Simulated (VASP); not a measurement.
# YbB12 (Fm-3m) in VASP: single point with PBEsol+U

Aim: the single point of YbB12 with PBEsol+U.

Everything below comes from runs of VASP 6.6.1. Logs are shortened: lines on timing, memory, paths and dates and some standing lists are left out, and cuts for length are marked.

### 1 The cell of the first run

It takes space group Fm-3m (No. 225, cubic). The conventional cell has a = 7.463 Å, b = 7.463 Å, c = 7.463 Å, α = 90.00°, β = 90.00°, γ = 90.00°. Yb (site symmetry m-3m) has 24 B at 2.77 Å within 3.7 Å. B (site symmetry mm2) has 5 B at 1.70 to 1.79 Å within 2.3 Å.

### 2 Single point, PBEsol+U

File INCAR:

```
ALGO = Normal ; EDIFF = 1E-6
ENCUT = 520 ; GGA = PS
ISIF = 2 ; ISMEAR = -1
LASPH = T ; LCHARG = T
LDAU = T ; LDAUJ = 0 0
LDAUL = 3 -1 ; LDAUPRINT = 1
LDAUTYPE = 2 ; LDAUU = 6 0
LELF = T ; LMAXMIX = 6
LREAL = F ; LVHAR = T
LWAVE = F ; NBANDS = 42
NELM = 150 ; PREC = Accurate
SIGMA = 0.05
```

File KPOINTS:

```
k-points
0
Gamma
  6 6 6
```

File POSCAR:

```
YbB12
1.0
    0.0000000000      3.7314500000      3.7314500000
    3.7314500000      0.0000000000      3.7314500000
    3.7314500000      3.7314500000      0.0000000000
Yb B
1 12
Direct
    0.0000000000      0.0000000000      0.0000000000
    0.5000000000      0.1614800000      0.5000000000
    0.1614800000      0.5000000000      0.8385200000
    0.5000000000      0.8385200000      0.5000000000
    0.8385200000      0.5000000000      0.1614800000
    0.5000000000      0.1614800000      0.8385200000
    0.1614800000      0.5000000000      0.5000000000
    0.5000000000      0.8385200000      0.1614800000
    0.8385200000      0.5000000000      0.5000000000
    0.1614800000      0.8385200000      0.5000000000
    0.5000000000      0.5000000000      0.1614800000
    0.8385200000      0.1614800000      0.5000000000
    0.5000000000      0.5000000000      0.8385200000
```

Potentials or basis: VASP PAW PBE potentials, release 64 (Yb, B).

On the command line:

```sh
cat potpaw_PBE.64/Yb/POTCAR potpaw_PBE.64/B/POTCAR > POTCAR
mpirun -np 1 vasp_std > vasp.out
```

OUTCAR:

```text
EDIFF = 1E-6
   ENCUT = 520
   GGA = PS
   ISIF = 2
   ISMEAR = -1
   LASPH = T
   LREAL = F
   NELM = 150
   PREC = Accurate

 ion  position               nearest neighbor table
   1  0.000  0.000  0.000-   3 2.77   5 2.77   6 2.77   8 2.77  10 2.77  12 2.77   2 2.77   4 2.77
                             7 2.77   9 2.77  10 2.77  12 2.77   3 2.77   5 2.77   7 2.77   9 2.77
   2  0.500  0.161  0.500-   4 1.70   6 1.79   7 1.79  11 1.79  12 1.79   1 2.77   1 2.77
   3  0.161  0.500  0.839-   5 1.70   6 1.79   7 1.79  10 1.79  13 1.79   1 2.77   1 2.77
   4  0.500  0.839  0.500-   2 1.70   8 1.79   9 1.79  10 1.79  13 1.79   1 2.77   1 2.77
   5  0.839  0.500  0.161-   3 1.70   8 1.79   9 1.79  11 1.79  12 1.79   1 2.77   1 2.77
   6  0.500  0.161  0.839-   8 1.70   3 1.79   2 1.79  12 1.79  13 1.79   1 2.77   1 2.77
   7  0.161  0.500  0.500-   9 1.70   3 1.79   2 1.79  10 1.79  11 1.79   1 2.77   1 2.77
   8  0.500  0.839  0.161-   6 1.70   5 1.79   4 1.79  10 1.79  11 1.79   1 2.77   1 2.77
   9  0.839  0.500  0.500-   7 1.70   5 1.79   4 1.79  12 1.79  13 1.79   1 2.77   1 2.77
  10  0.161  0.839  0.500-  12 1.70   4 1.79   7 1.79   8 1.79   3 1.79   1 2.77   1 2.77
  11  0.500  0.500  0.161-  13 1.70   5 1.79   7 1.79   8 1.79   2 1.79   1 2.77   1 2.77
  12  0.839  0.161  0.500-  10 1.70   5 1.79   6 1.79   9 1.79   2 1.79   1 2.77   1 2.77
  13  0.500  0.500  0.839-  11 1.70   4 1.79   6 1.79   9 1.79   3 1.79   1 2.77   1 2.77

  LATTYP: Found a face centered cubic cell.
 ALAT       =     7.4629000000

  Lattice vectors:

 A1 = (   0.0000000000,   3.7314500000,   3.7314500000)
 A2 = (   3.7314500000,   0.0000000000,   3.7314500000)
 A3 = (   3.7314500000,   3.7314500000,   0.0000000000)

Analysis of symmetry for initial positions (statically):
=====================================================================
 Subroutine PRICEL returns:
 Original cell was already a primitive cell.

 Routine SETGRP: Setting up the symmetry group for a
 face centered cubic supercell.

 Subroutine GETGRP returns: Found 48 space group operations
 (whereof 48 operations were pure point group operations)
 out of a pool of 48 trial point group operations.

The static configuration has the point symmetry O_h .

Analysis of symmetry for dynamics (positions and initial velocities):
=====================================================================
 Subroutine PRICEL returns:
 Original cell was already a primitive cell.

 Routine SETGRP: Setting up the symmetry group for a
 face centered cubic supercell.

 Subroutine GETGRP returns: Found 48 space group operations
 (whereof 48 operations were pure point group operations)
 out of a pool of 48 trial point group operations.

The dynamic configuration has the point symmetry O_h .

 Subroutine INISYM returns: Found 48 space group operations
 (whereof 48 operations are pure point group operations),
 and found     1 'primitive' translations

----------------------------------------------------------------------------------------

                                     Primitive cell

  volume of cell :     103.9113

  direct lattice vectors                    reciprocal lattice vectors
     0.000000000  3.731450000  3.731450000    -0.133996168  0.133996168  0.133996168
     3.731450000  0.000000000  3.731450000     0.133996168 -0.133996168  0.133996168
     3.731450000  3.731450000  0.000000000     0.133996168  0.133996168 -0.133996168

  length of vectors
     5.277067197  5.277067197  5.277067197     0.232088170  0.232088170  0.232088170

  position of ions in fractional coordinates (direct lattice)
     0.000000000  0.000000000  0.000000000
     0.500000000  0.161480000  0.500000000
     0.161480000  0.500000000  0.838520000
     0.500000000  0.838520000  0.500000000
[... 99 lines left out ...]
   NELECT =      60.0000    total number of electrons
   NUPDOWN=      -1.0000    fix difference up-down
   EMIN   =  10.00;   EMAX   =-10.00  energy-range for DOS
   EFERMI =   0.00;   METHOD = LEGACY
   ISMEAR =    -1;   SIGMA  =   0.05  broadening in eV -4-tet -1-fermi 0-gaus
   EFERMI_NEDOS =   21; number of points for ismear=-14 and -15
   IALGO  =     38    algorithm
   IMIX   =      4    mixing-type and parameters
     AMIX     =   0.40;   BMIX     =  1.00
     AMIX_MAG =   1.60;   BMIX_MAG =  1.00
  volume/ion in A,a.u.               =       7.99        53.94
  Fermi-wavevector in a.u.,A,eV,Ry     =   1.363236  2.576142 25.285225  1.858412
  Thomas-Fermi vector in A             =   2.489656
   LORBIT       =      0    0 simple, 1 ext, 2 COOP (PROOUT), +10 PAW based schemes
 LDA+U is selected, type is set to LDAUTYPE =  2
   angular momentum for each species LDAUL =     3   -1
   U (eV)           for each species LDAUU =   6.0  0.0
   J (eV)           for each species LDAUJ =   0.0  0.0
   GGA     = PS    functional components
   LHFCALC =     F    Hartree Fock is set to
   AEXX    =    0.0000 exact exchange contribution
   IVDW    =     0    specifies the selected vdW correction
   LEPSILON=     F    determine dielectric tensor
   LRPA    =     F    only Hartree local field effects (RPA)
 non-spin polarized calculation
  energy-cutoff  :      520.00
  volume of cell :      103.91
 maximum number of plane-waves:      2822
   NGX = 19   NGY = 19   NGZ = 19

atom =   1  type =  1  l = 3

 onsite density matrix

spin component  1

  0.9753 -0.0000  0.0054 -0.0000 -0.0000 -0.0000  0.0000
 -0.0000  0.9915 -0.0000 -0.0000 -0.0000  0.0000 -0.0000
  0.0054 -0.0000  0.9726  0.0000  0.0000 -0.0000  0.0000
 -0.0000 -0.0000  0.0000  0.9795 -0.0000 -0.0000  0.0000
 -0.0000 -0.0000  0.0000 -0.0000  0.9726  0.0000 -0.0054
 -0.0000  0.0000 -0.0000 -0.0000  0.0000  0.9684 -0.0000
  0.0000 -0.0000  0.0000  0.0000 -0.0054 -0.0000  0.9753

spin component  2

  0.9753 -0.0000  0.0054 -0.0000 -0.0000 -0.0000  0.0000
 -0.0000  0.9915 -0.0000 -0.0000 -0.0000  0.0000 -0.0000
  0.0054 -0.0000  0.9726  0.0000  0.0000 -0.0000  0.0000
 -0.0000 -0.0000  0.0000  0.9795 -0.0000 -0.0000  0.0000
 -0.0000 -0.0000  0.0000 -0.0000  0.9726  0.0000 -0.0054
 -0.0000  0.0000 -0.0000 -0.0000  0.0000  0.9684 -0.0000
  0.0000 -0.0000  0.0000  0.0000 -0.0054 -0.0000  0.9753

 occupancies and eigenvectors

  o =  0.9684  v = -0.0175  0.0000  0.0225 -0.0000 -0.7902 -0.0022 -0.6121  0.0000  0.0000  0.0000  0.0000  0.0000  0.0000  0.0000      0.0000  0.0000  0.0000  0.0000  0.0000  0.0000  0.0000  0.0000  0.0000  0.0000  0.0000  0.0000  0.0000  0.0000
  o =  0.9684  v =  0.0000  0.0000  0.0000  0.0000  0.0000  0.0000  0.0000 -0.0175  0.0000  0.0225 -0.0000 -0.7902 -0.0022 -0.6121      0.0000  0.0000  0.0000  0.0000  0.0000  0.0000  0.0000  0.0000  0.0000  0.0000  0.0000  0.0000  0.0000  0.0000
  o =  0.9684  v =  0.0000  0.0000  0.0000  0.0000  0.0000  0.0000  0.0000 -0.6121 -0.0000  0.7902 -0.0000  0.0225  0.0001  0.0175      0.0000  0.0000  0.0000  0.0000  0.0000  0.0000  0.0000  0.0000  0.0000  0.0000  0.0000  0.0000  0.0000  0.0000
  o =  0.9684  v = -0.6121 -0.0000  0.7902 -0.0000  0.0225  0.0001  0.0175  0.0000  0.0000  0.0000  0.0000  0.0000  0.0000  0.0000      0.0000  0.0000  0.0000  0.0000  0.0000  0.0000  0.0000  0.0000  0.0000  0.0000  0.0000  0.0000  0.0000  0.0000
  o =  0.9684  v = -0.0000  0.0000  0.0001 -0.0000  0.0017 -1.0000  0.0013  0.0000  0.0000  0.0000  0.0000  0.0000  0.0000  0.0000      0.0000  0.0000  0.0000  0.0000  0.0000  0.0000  0.0000  0.0000  0.0000  0.0000  0.0000  0.0000  0.0000  0.0000
  o =  0.9684  v =  0.0000  0.0000  0.0000  0.0000  0.0000  0.0000  0.0000 -0.0000  0.0000  0.0001 -0.0000  0.0017 -1.0000  0.0013      0.0000  0.0000  0.0000  0.0000  0.0000  0.0000  0.0000  0.0000  0.0000  0.0000  0.0000  0.0000  0.0000  0.0000
  o =  0.9795  v =  0.0000  0.0000  0.0000  0.0000  0.0000  0.0000  0.0000  0.7902 -0.0000  0.6121  0.0000  0.0176 -0.0000 -0.0228      0.0000  0.0000  0.0000  0.0000  0.0000  0.0000  0.0000  0.0000  0.0000  0.0000  0.0000  0.0000  0.0000  0.0000
  o =  0.9795  v =  0.7902 -0.0000  0.6121  0.0000  0.0176 -0.0000 -0.0228  0.0000  0.0000  0.0000  0.0000  0.0000  0.0000  0.0000      0.0000  0.0000  0.0000  0.0000  0.0000  0.0000  0.0000  0.0000  0.0000  0.0000  0.0000  0.0000  0.0000  0.0000
  o =  0.9795  v = -0.0228 -0.0000 -0.0176  0.0008  0.6121  0.0000 -0.7902  0.0000  0.0000  0.0000  0.0000  0.0000  0.0000  0.0000      0.0000  0.0000  0.0000  0.0000  0.0000  0.0000  0.0000  0.0000  0.0000  0.0000  0.0000  0.0000  0.0000  0.0000
  o =  0.9795  v =  0.0000  0.0000  0.0000  0.0000  0.0000  0.0000  0.0000 -0.0228 -0.0000 -0.0176  0.0008  0.6121  0.0000 -0.7902      0.0000  0.0000  0.0000  0.0000  0.0000  0.0000  0.0000  0.0000  0.0000  0.0000  0.0000  0.0000  0.0000  0.0000
  o =  0.9795  v = -0.0000 -0.0000 -0.0000 -1.0000  0.0005  0.0000 -0.0007  0.0000  0.0000  0.0000  0.0000  0.0000  0.0000  0.0000      0.0000  0.0000  0.0000  0.0000  0.0000  0.0000  0.0000  0.0000  0.0000  0.0000  0.0000  0.0000  0.0000  0.0000
  o =  0.9795  v =  0.0000  0.0000  0.0000  0.0000  0.0000  0.0000  0.0000 -0.0000 -0.0000 -0.0000 -1.0000  0.0005  0.0000 -0.0007      0.0000  0.0000  0.0000  0.0000  0.0000  0.0000  0.0000  0.0000  0.0000  0.0000  0.0000  0.0000  0.0000  0.0000
  o =  0.9915  v =  0.0000  0.0000  0.0000  0.0000  0.0000  0.0000  0.0000  0.0000  1.0000  0.0000 -0.0000  0.0000  0.0000 -0.0000      0.0000  0.0000  0.0000  0.0000  0.0000  0.0000  0.0000  0.0000  0.0000  0.0000  0.0000  0.0000  0.0000  0.0000
  o =  0.9915  v =  0.0000  1.0000  0.0000 -0.0000  0.0000  0.0000 -0.0000  0.0000  0.0000  0.0000  0.0000  0.0000  0.0000  0.0000      0.0000  0.0000  0.0000  0.0000  0.0000  0.0000  0.0000  0.0000  0.0000  0.0000  0.0000  0.0000  0.0000  0.0000

 number of electron      60.0000013 magnetization

 Free energy of the ion-electron system (eV)
  ---------------------------------------------------
  ext. energy  EPLUGINS =         0.00000000
  ---------------------------------------------------
  free energy    TOTEN  =       -89.93115820 eV

  energy without entropy =      -89.91449151  energy(sigma->0) =      -89.92282485

 E-fermi :   4.7894     XC(G=0): -12.0773

 val. band max:        4.7873947505   @ k =   0.3333   0.0000   0.0000
 cond. band min:       4.8609869087   @ k =   0.0000   0.0000   0.0000
 fundamental gap:      0.0735921582
 Fermi energy:         4.7894423122

 k-point     1 :       0.0000    0.0000    0.0000
  band No.  band energies     occupation
      1     -44.4071      2.00000
      2     -16.9714      2.00000
      3     -16.9714      2.00000
      4     -16.9714      2.00000
      5      -9.3440      2.00000
      6      -4.1422      2.00000
[... 709 lines left out ...]
     41      12.7780      0.00000
     42      13.1187      0.00000

------------------------ aborting loop because EDIFF is reached ----------------------------------------

  FORCE on cell =-STRESS in cart. coord.  units (eV):
  Direction    XX          YY          ZZ          XY          YZ          ZX
  --------------------------------------------------------------------------------------
  -------------------------------------------------------------------------------------
  Total       -0.5653000     -0.5653000     -0.5653000     -0.0000000      0.0000000     -0.0000000
  in kB       -8.7161901     -8.7161901     -8.7161901     -0.0000000      0.0000000     -0.0000000
  external PRESSURE =      -8.7161901 kB  Pullay stress =       0.0000000 kB

 VOLUME and BASIS-vectors are now :
 -----------------------------------------------------------------------------
  energy-cutoff  :      520.00
  volume of cell :      103.91
      direct lattice vectors                 reciprocal lattice vectors
     0.000000000  3.731450000  3.731450000    -0.133996168  0.133996168  0.133996168
     3.731450000  0.000000000  3.731450000     0.133996168 -0.133996168  0.133996168
     3.731450000  3.731450000  0.000000000     0.133996168  0.133996168 -0.133996168

 POSITION                                       TOTAL-FORCE (eV/Angst)
 -----------------------------------------------------------------------------------
      0.00000      0.00000      0.00000        -0.000000      0.000000      0.000000
      2.46828      3.73145      2.46828         0.217342     -0.000000      0.217342
      4.99462      3.73145      2.46828        -0.217342      0.000000      0.217342
      4.99462      3.73145      4.99462        -0.217342      0.000000     -0.217342
      2.46828      3.73145      4.99462         0.217342      0.000000     -0.217342
      3.73145      4.99462      2.46828        -0.000000     -0.217342      0.217342
      3.73145      2.46828      2.46828        -0.000000      0.217342      0.217342
      3.73145      2.46828      4.99462        -0.000000      0.217342     -0.217342
      3.73145      4.99462      4.99462        -0.000000     -0.217342     -0.217342
      4.99462      2.46828      3.73145        -0.217342      0.217342      0.000000
      2.46828      2.46828      3.73145         0.217342      0.217342      0.000000
      2.46828      4.99462      3.73145         0.217342     -0.217342      0.000000
      4.99462      4.99462      3.73145        -0.217342     -0.217342      0.000000
 -----------------------------------------------------------------------------------
    total drift:                                0.000000      0.000000      0.000000

  FREE ENERGIE OF THE ION-ELECTRON SYSTEM (eV)
  ---------------------------------------------------
  free  energy   TOTEN  =       -89.9311582023 eV

  energy  without entropy=      -89.9144915066  energy(sigma->0) =      -89.92282485
```

Wall time 2.6 min (1 thread of AMD EPYC 7R13 (Zen 3), shared host); peak memory 0.24 GiB.

What came out:

- Free energy: -89.9312 eV
- Pressure: -0.9 GPa
- Largest force: 0.307 eV/Å
- Band gap on the k mesh: zero (bands 30 and 31 overlap by 0.34 eV)

Forces on the atoms (eV/Å):
```
Yb   0.000  0.000  0.000
B    0.217  0.000  0.217
B   -0.217  0.000  0.217
B   -0.217  0.000 -0.217
B    0.217  0.000 -0.217
B    0.000 -0.217  0.217
B    0.000  0.217  0.217
B    0.000  0.217 -0.217
B    0.000 -0.217 -0.217
B   -0.217  0.217  0.000
B    0.217  0.217  0.000
B    0.217 -0.217  0.000
B   -0.217 -0.217  0.000
```

Levels at points of the mesh, in eV from the Fermi level:
```csv
k point,band 26,band 27,band 28,band 29,band 30,band 31,band 32,band 33,band 34,band 35
"(0.00, 0.00, 0.00)",-0.47,-0.47,-0.47,0.07,0.07,3.91,3.91,3.91,5.89,6.10
"(0.50, 0.00, 0.00)",-0.75,-0.73,-0.70,-0.04,-0.04,2.69,2.69,3.74,4.17,4.17
"(0.50, 0.50, 0.00)",-0.71,-0.49,-0.44,-0.44,-0.27,-0.27,-0.11,4.97,5.62,5.66
```

Eigenvalues of the final occupation matrices:
```tsv
site	spin	trace	eigenvalues
site 1 f	1	6.84	0.97 0.97 0.97 0.98 0.98 0.98 0.99
site 1 f	2	6.84	0.97 0.97 0.97 0.98 0.98 0.98 0.99
```

Caveat: the PAW data sets were made with another functional, which shifts forces and pressure a little; spin-orbit coupling is left out, which moves the levels of the heavy elements; U without spin polarisation on a metal has little footing. Spin polarisation is off, so any magnetic state and its effect on volume and gap are missing.
